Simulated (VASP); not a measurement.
# LaBi2ClO4 (P4/mmm) in VASP: notebook, part 2 of 2

VASP 6.6.1. The steps go on from the part before.

### 3 Single point, PBEsol

This run uses another cell than the first one, of 14.71 Å³/atom, 1.051 times its volume.

Input file INCAR:

```
SYSTEM = LaBi2ClO4
PREC     = Accurate       ! precision mode
ENCUT    = 520            ! plane-wave cutoff, eV
EDIFF    = 1E-6           ! SCF threshold, eV
ISMEAR   = -1             ! smearing method
SIGMA    = 0.05           ! smearing width, eV
LREAL    = .False.        ! projectors in reciprocal space
LASPH    = .True.         ! aspherical terms in the spheres
NELM     = 100            ! most SCF steps
ALGO     = Normal         ! electronic algorithm
ISIF     = 2              ! what is computed and relaxed
LWAVE    = .False.        ! write WAVECAR
LCHARG   = .False.        ! write CHGCAR
GGA      = PS             ! functional
NBANDS   = 46             ! bands
```

Input file KPOINTS:

```
regular mesh
0
Gamma
  7 7 3
  0 0 0
```

Input file POSCAR:

```
LaBi2ClO4
1.0
    3.7693490409      0.0000000000      0.0000000000
    0.0000000000      3.7693490409      0.0000000000
    0.0000000000      0.0000000000      8.2814297324
Bi La Cl O
2 1 1 4
Direct
    0.5000000000      0.5000000000      0.6933290942
    0.5000000000      0.5000000000      0.3066709058
    0.0000000000      0.0000000000      0.0000000000
    0.0000000000      0.0000000000      0.5000000000
    0.5000000000      0.0000000000      0.8231516751
    0.5000000000      0.0000000000      0.1768483249
    0.0000000000      0.5000000000      0.8231516751
    0.0000000000      0.5000000000      0.1768483249
```

Potentials or basis: VASP PAW PBE potentials, release 64 (Bi_d, La, Cl, O).

On the command line:

```bash
$ cat potpaw_PBE.64/Bi_d/POTCAR potpaw_PBE.64/La/POTCAR potpaw_PBE.64/Cl/POTCAR potpaw_PBE.64/O/POTCAR > POTCAR
$ mpirun -np 1 vasp_std > vasp.out
```

OUTCAR:

```text
SYSTEM = LaBi2ClO4
   PREC = Accurate
   ENCUT = 520
   EDIFF = 1E-6
   ISMEAR = -1
   LREAL = .False.
   LASPH = .True.
   NELM = 100
   ISIF = 2
   GGA = PS

 ion  position               nearest neighbor table
   1  0.500  0.500  0.693-   5 2.17   7 2.17   5 2.17   7 2.17   4 3.11   4 3.11   4 3.11   4 3.11
                             2 3.20   3 3.68   3 3.68   3 3.68   3 3.68
   2  0.500  0.500  0.307-   6 2.17   8 2.17   6 2.17   8 2.17   4 3.11   4 3.11   4 3.11   4 3.11
                             1 3.20   3 3.68   3 3.68   3 3.68   3 3.68
   3  0.000  0.000  0.000-   5 2.39   6 2.39   7 2.39   8 2.39   7 2.39   8 2.39   5 2.39   6 2.39
                             1 3.68   2 3.68   1 3.68   2 3.68   1 3.68   2 3.68   1 3.68   2 3.68
   4  0.000  0.000  0.500-   1 3.11   2 3.11   1 3.11   2 3.11   1 3.11   2 3.11   1 3.11   2 3.11

   5  0.500  0.000  0.823-   1 2.17   1 2.17   3 2.39   3 2.39
   6  0.500  0.000  0.177-   2 2.17   2 2.17   3 2.39   3 2.39
   7  0.000  0.500  0.823-   1 2.17   1 2.17   3 2.39   3 2.39
   8  0.000  0.500  0.177-   2 2.17   2 2.17   3 2.39   3 2.39

  LATTYP: Found a simple tetragonal cell.
 ALAT       =     3.7693490409
 C/A-ratio  =     2.1970450713

  Lattice vectors:

 A1 = (   3.7693490409,   0.0000000000,   0.0000000000)
 A2 = (   0.0000000000,   3.7693490409,   0.0000000000)
 A3 = (   0.0000000000,   0.0000000000,   8.2814297324)

Analysis of symmetry for initial positions (statically):
=====================================================================
 Subroutine PRICEL returns:
 Original cell was already a primitive cell.

 Routine SETGRP: Setting up the symmetry group for a
 simple tetragonal supercell.

 Subroutine GETGRP returns: Found 16 space group operations
 (whereof 16 operations were pure point group operations)
 out of a pool of 16 trial point group operations.

The static configuration has the point symmetry D_4h.

Analysis of symmetry for dynamics (positions and initial velocities):
[... 143 lines left out ...]
   GGA     = PS    functional components
   LHFCALC =     F    Hartree Fock is set to
   AEXX    =    0.0000 exact exchange contribution
   IVDW    =     0    specifies the selected vdW correction
   LEPSILON=     F    determine dielectric tensor
   LRPA    =     F    only Hartree local field effects (RPA)
 non-spin polarized calculation
  energy-cutoff  :      520.00
  volume of cell :      117.66
 maximum number of plane-waves:      3188
   NGX = 15   NGY = 15   NGZ = 31

 number of electron      71.9999981 magnetization

 Free energy of the ion-electron system (eV)
  ---------------------------------------------------
  ext. energy  EPLUGINS =         0.00000000
  ---------------------------------------------------
  free energy    TOTEN  =       -52.01893105 eV

  energy without entropy =      -52.01892908  energy(sigma->0) =      -52.01893006

 E-fermi :   7.9568     XC(G=0): -11.4747

 val. band max:        7.4066248853   @ k =   0.2857   0.0000   0.0000
 cond. band min:       8.4049850488   @ k =   0.0000   0.0000   0.0000
 fundamental gap:      0.9983601635
 Fermi energy:         7.9567983580

 k-point     1 :       0.0000    0.0000    0.0000
  band No.  band energies     occupation
      1     -21.7114      2.00000
      2     -14.6342      2.00000
      3     -14.6230      2.00000
      4     -14.4656      2.00000
      5     -14.3912      2.00000
      6     -14.3912      2.00000
[... 969 lines left out ...]
     45      13.6665      0.00000
     46      13.8246      0.00000

------------------------ aborting loop because EDIFF is reached ----------------------------------------

  FORCE on cell =-STRESS in cart. coord.  units (eV):
  Direction    XX          YY          ZZ          XY          YZ          ZX
  --------------------------------------------------------------------------------------
  -------------------------------------------------------------------------------------
  Total       14.7817421     14.7817421     14.7053089      0.0000000     -0.0000000     -0.0000000
  in kB      201.2788643    201.2788643    200.2380936      0.0000000     -0.0000000     -0.0000000
  external PRESSURE =     200.9319407 kB  Pullay stress =       0.0000000 kB

 VOLUME and BASIS-vectors are now :
 -----------------------------------------------------------------------------
  energy-cutoff  :      520.00
  volume of cell :      117.66
      direct lattice vectors                 reciprocal lattice vectors
     3.769349041  0.000000000  0.000000000     0.265297798  0.000000000  0.000000000
     0.000000000  3.769349041  0.000000000     0.000000000  0.265297798  0.000000000
     0.000000000  0.000000000  8.281429732     0.000000000  0.000000000  0.120752096

 POSITION                                       TOTAL-FORCE (eV/Angst)
 -----------------------------------------------------------------------------------
      1.88467      1.88467      5.74176        -0.000000      0.000000     -0.080931
      1.88467      1.88467      2.53967         0.000000     -0.000000      0.080931
      0.00000      0.00000      0.00000        -0.000000      0.000000      0.000000
      0.00000      0.00000      4.14071        -0.000000      0.000000      0.000000
      1.88467      0.00000      6.81687        -0.000000      0.000000      0.044498
      1.88467      0.00000      1.46456        -0.000000      0.000000     -0.044498
      0.00000      1.88467      6.81687        -0.000000      0.000000      0.044498
      0.00000      1.88467      1.46456        -0.000000      0.000000     -0.044498
 -----------------------------------------------------------------------------------
    total drift:                                0.000000      0.000000      0.000000

  FREE ENERGIE OF THE ION-ELECTRON SYSTEM (eV)
  ---------------------------------------------------
  free  energy   TOTEN  =       -52.0189310510 eV

  energy  without entropy=      -52.0189290752  energy(sigma->0) =      -52.01893006
```

OSZICAR:

```text
N       E                     dE             d eps       ncg     rms          rms(c)
DAV:   1     0.919460400427E+03    0.91946E+03   -0.33607E+04  2102   0.234E+03
DAV:   2     0.145742424720E+03   -0.77372E+03   -0.71770E+03  1908   0.553E+02
DAV:   3    -0.424219296138E+02   -0.18816E+03   -0.17251E+03  2332   0.246E+02
DAV:   4    -0.610552905167E+02   -0.18633E+02   -0.18448E+02  2828   0.799E+01
DAV:   5    -0.618961525363E+02   -0.84086E+00   -0.83909E+00  3240   0.170E+01    0.168E+01
DAV:   6    -0.521583125938E+02    0.97378E+01   -0.46096E+01  3112   0.553E+01    0.670E+00
DAV:   7    -0.521867054897E+02   -0.28393E-01   -0.83601E+00  2800   0.183E+01    0.476E+00
DAV:   8    -0.520825833467E+02    0.10412E+00   -0.18970E+00  3072   0.963E+00    0.183E+00
DAV:   9    -0.520192586620E+02    0.63325E-01   -0.50075E-01  3140   0.523E+00    0.619E-01
DAV:  10    -0.520177141789E+02    0.15445E-02   -0.97092E-02  3178   0.228E+00    0.331E-01
DAV:  11    -0.520185065156E+02   -0.79234E-03   -0.10593E-02  2584   0.580E-01    0.949E-02
DAV:  12    -0.520187221005E+02   -0.21558E-03   -0.18665E-03  3558   0.329E-01    0.658E-02
DAV:  13    -0.520188836805E+02   -0.16158E-03   -0.59662E-04  2776   0.139E-01    0.295E-02
DAV:  14    -0.520189086727E+02   -0.24992E-04   -0.18193E-04  3498   0.715E-02    0.191E-02
DAV:  15    -0.520189257666E+02   -0.17094E-04   -0.61122E-05  2736   0.337E-02    0.119E-02
DAV:  16    -0.520189286057E+02   -0.28391E-05   -0.19477E-05  3488   0.198E-02    0.805E-03
DAV:  17    -0.520189307554E+02   -0.21497E-05   -0.16593E-05  2492   0.166E-02    0.251E-03
DAV:  18    -0.520189310510E+02   -0.29552E-06   -0.25839E-06  2360   0.801E-03
   1 F= -.52018931E+02 E0= -.52018930E+02  d E =-.197571E-05
```

stdout:

```text
POSCAR found type information on POSCAR BiLaClO
 POSCAR found :  4 types and       8 ions
 scaLAPACK will be used
 -----------------------------------------------------------------------------
|                                                                             |
|                                                                             |
|     You enforced a specific xc type in the INCAR file but a different       |
|     I HOPE YOU KNOW WHAT YOU ARE DOING!                                     |
|                                                                             |
 -----------------------------------------------------------------------------

 LDA part: xc-table for (Slater+PW92), standard interpolation
 POSCAR, INCAR and KPOINTS ok, starting setup
 FFT: planning ... GRIDC
 FFT: planning ... GRID_SOFT
 FFT: planning ... GRID
 WAVECAR not read
 entering main loop
```

Run time: 1.8 min. Hardware: 1 thread of Intel Xeon Platinum 8375C at 2.90GHz (Ice Lake), shared host; peak memory 0.28 GiB.

What came out:

```yaml
Free_energy: -52.0189 eV
Pressure: 20.1 GPa
Largest_force: 0.081 eV/Å
Band_gap_on_the_k_mesh: 1.00 eV, indirect (least direct gap 1.41 eV)
```

Forces on the atoms (eV/Å):
```
Bi   0.000  0.000 -0.081
Bi   0.000  0.000  0.081
La   0.000  0.000  0.000
Cl   0.000  0.000  0.000
O    0.000  0.000  0.044
O    0.000  0.000 -0.044
O    0.000  0.000  0.044
O    0.000  0.000 -0.044
```

Caveat: so large a pressure means that the cell lies far from this level's equilibrium, or that cutoff or potentials fall short; the potentials were made for another functional, which shifts forces and pressure; spin-orbit coupling is left out, which as a rule narrows the gap of such compounds by several tenths of an eV; an odd mesh through Γ misses points on the zone boundary, where band edges often lie.
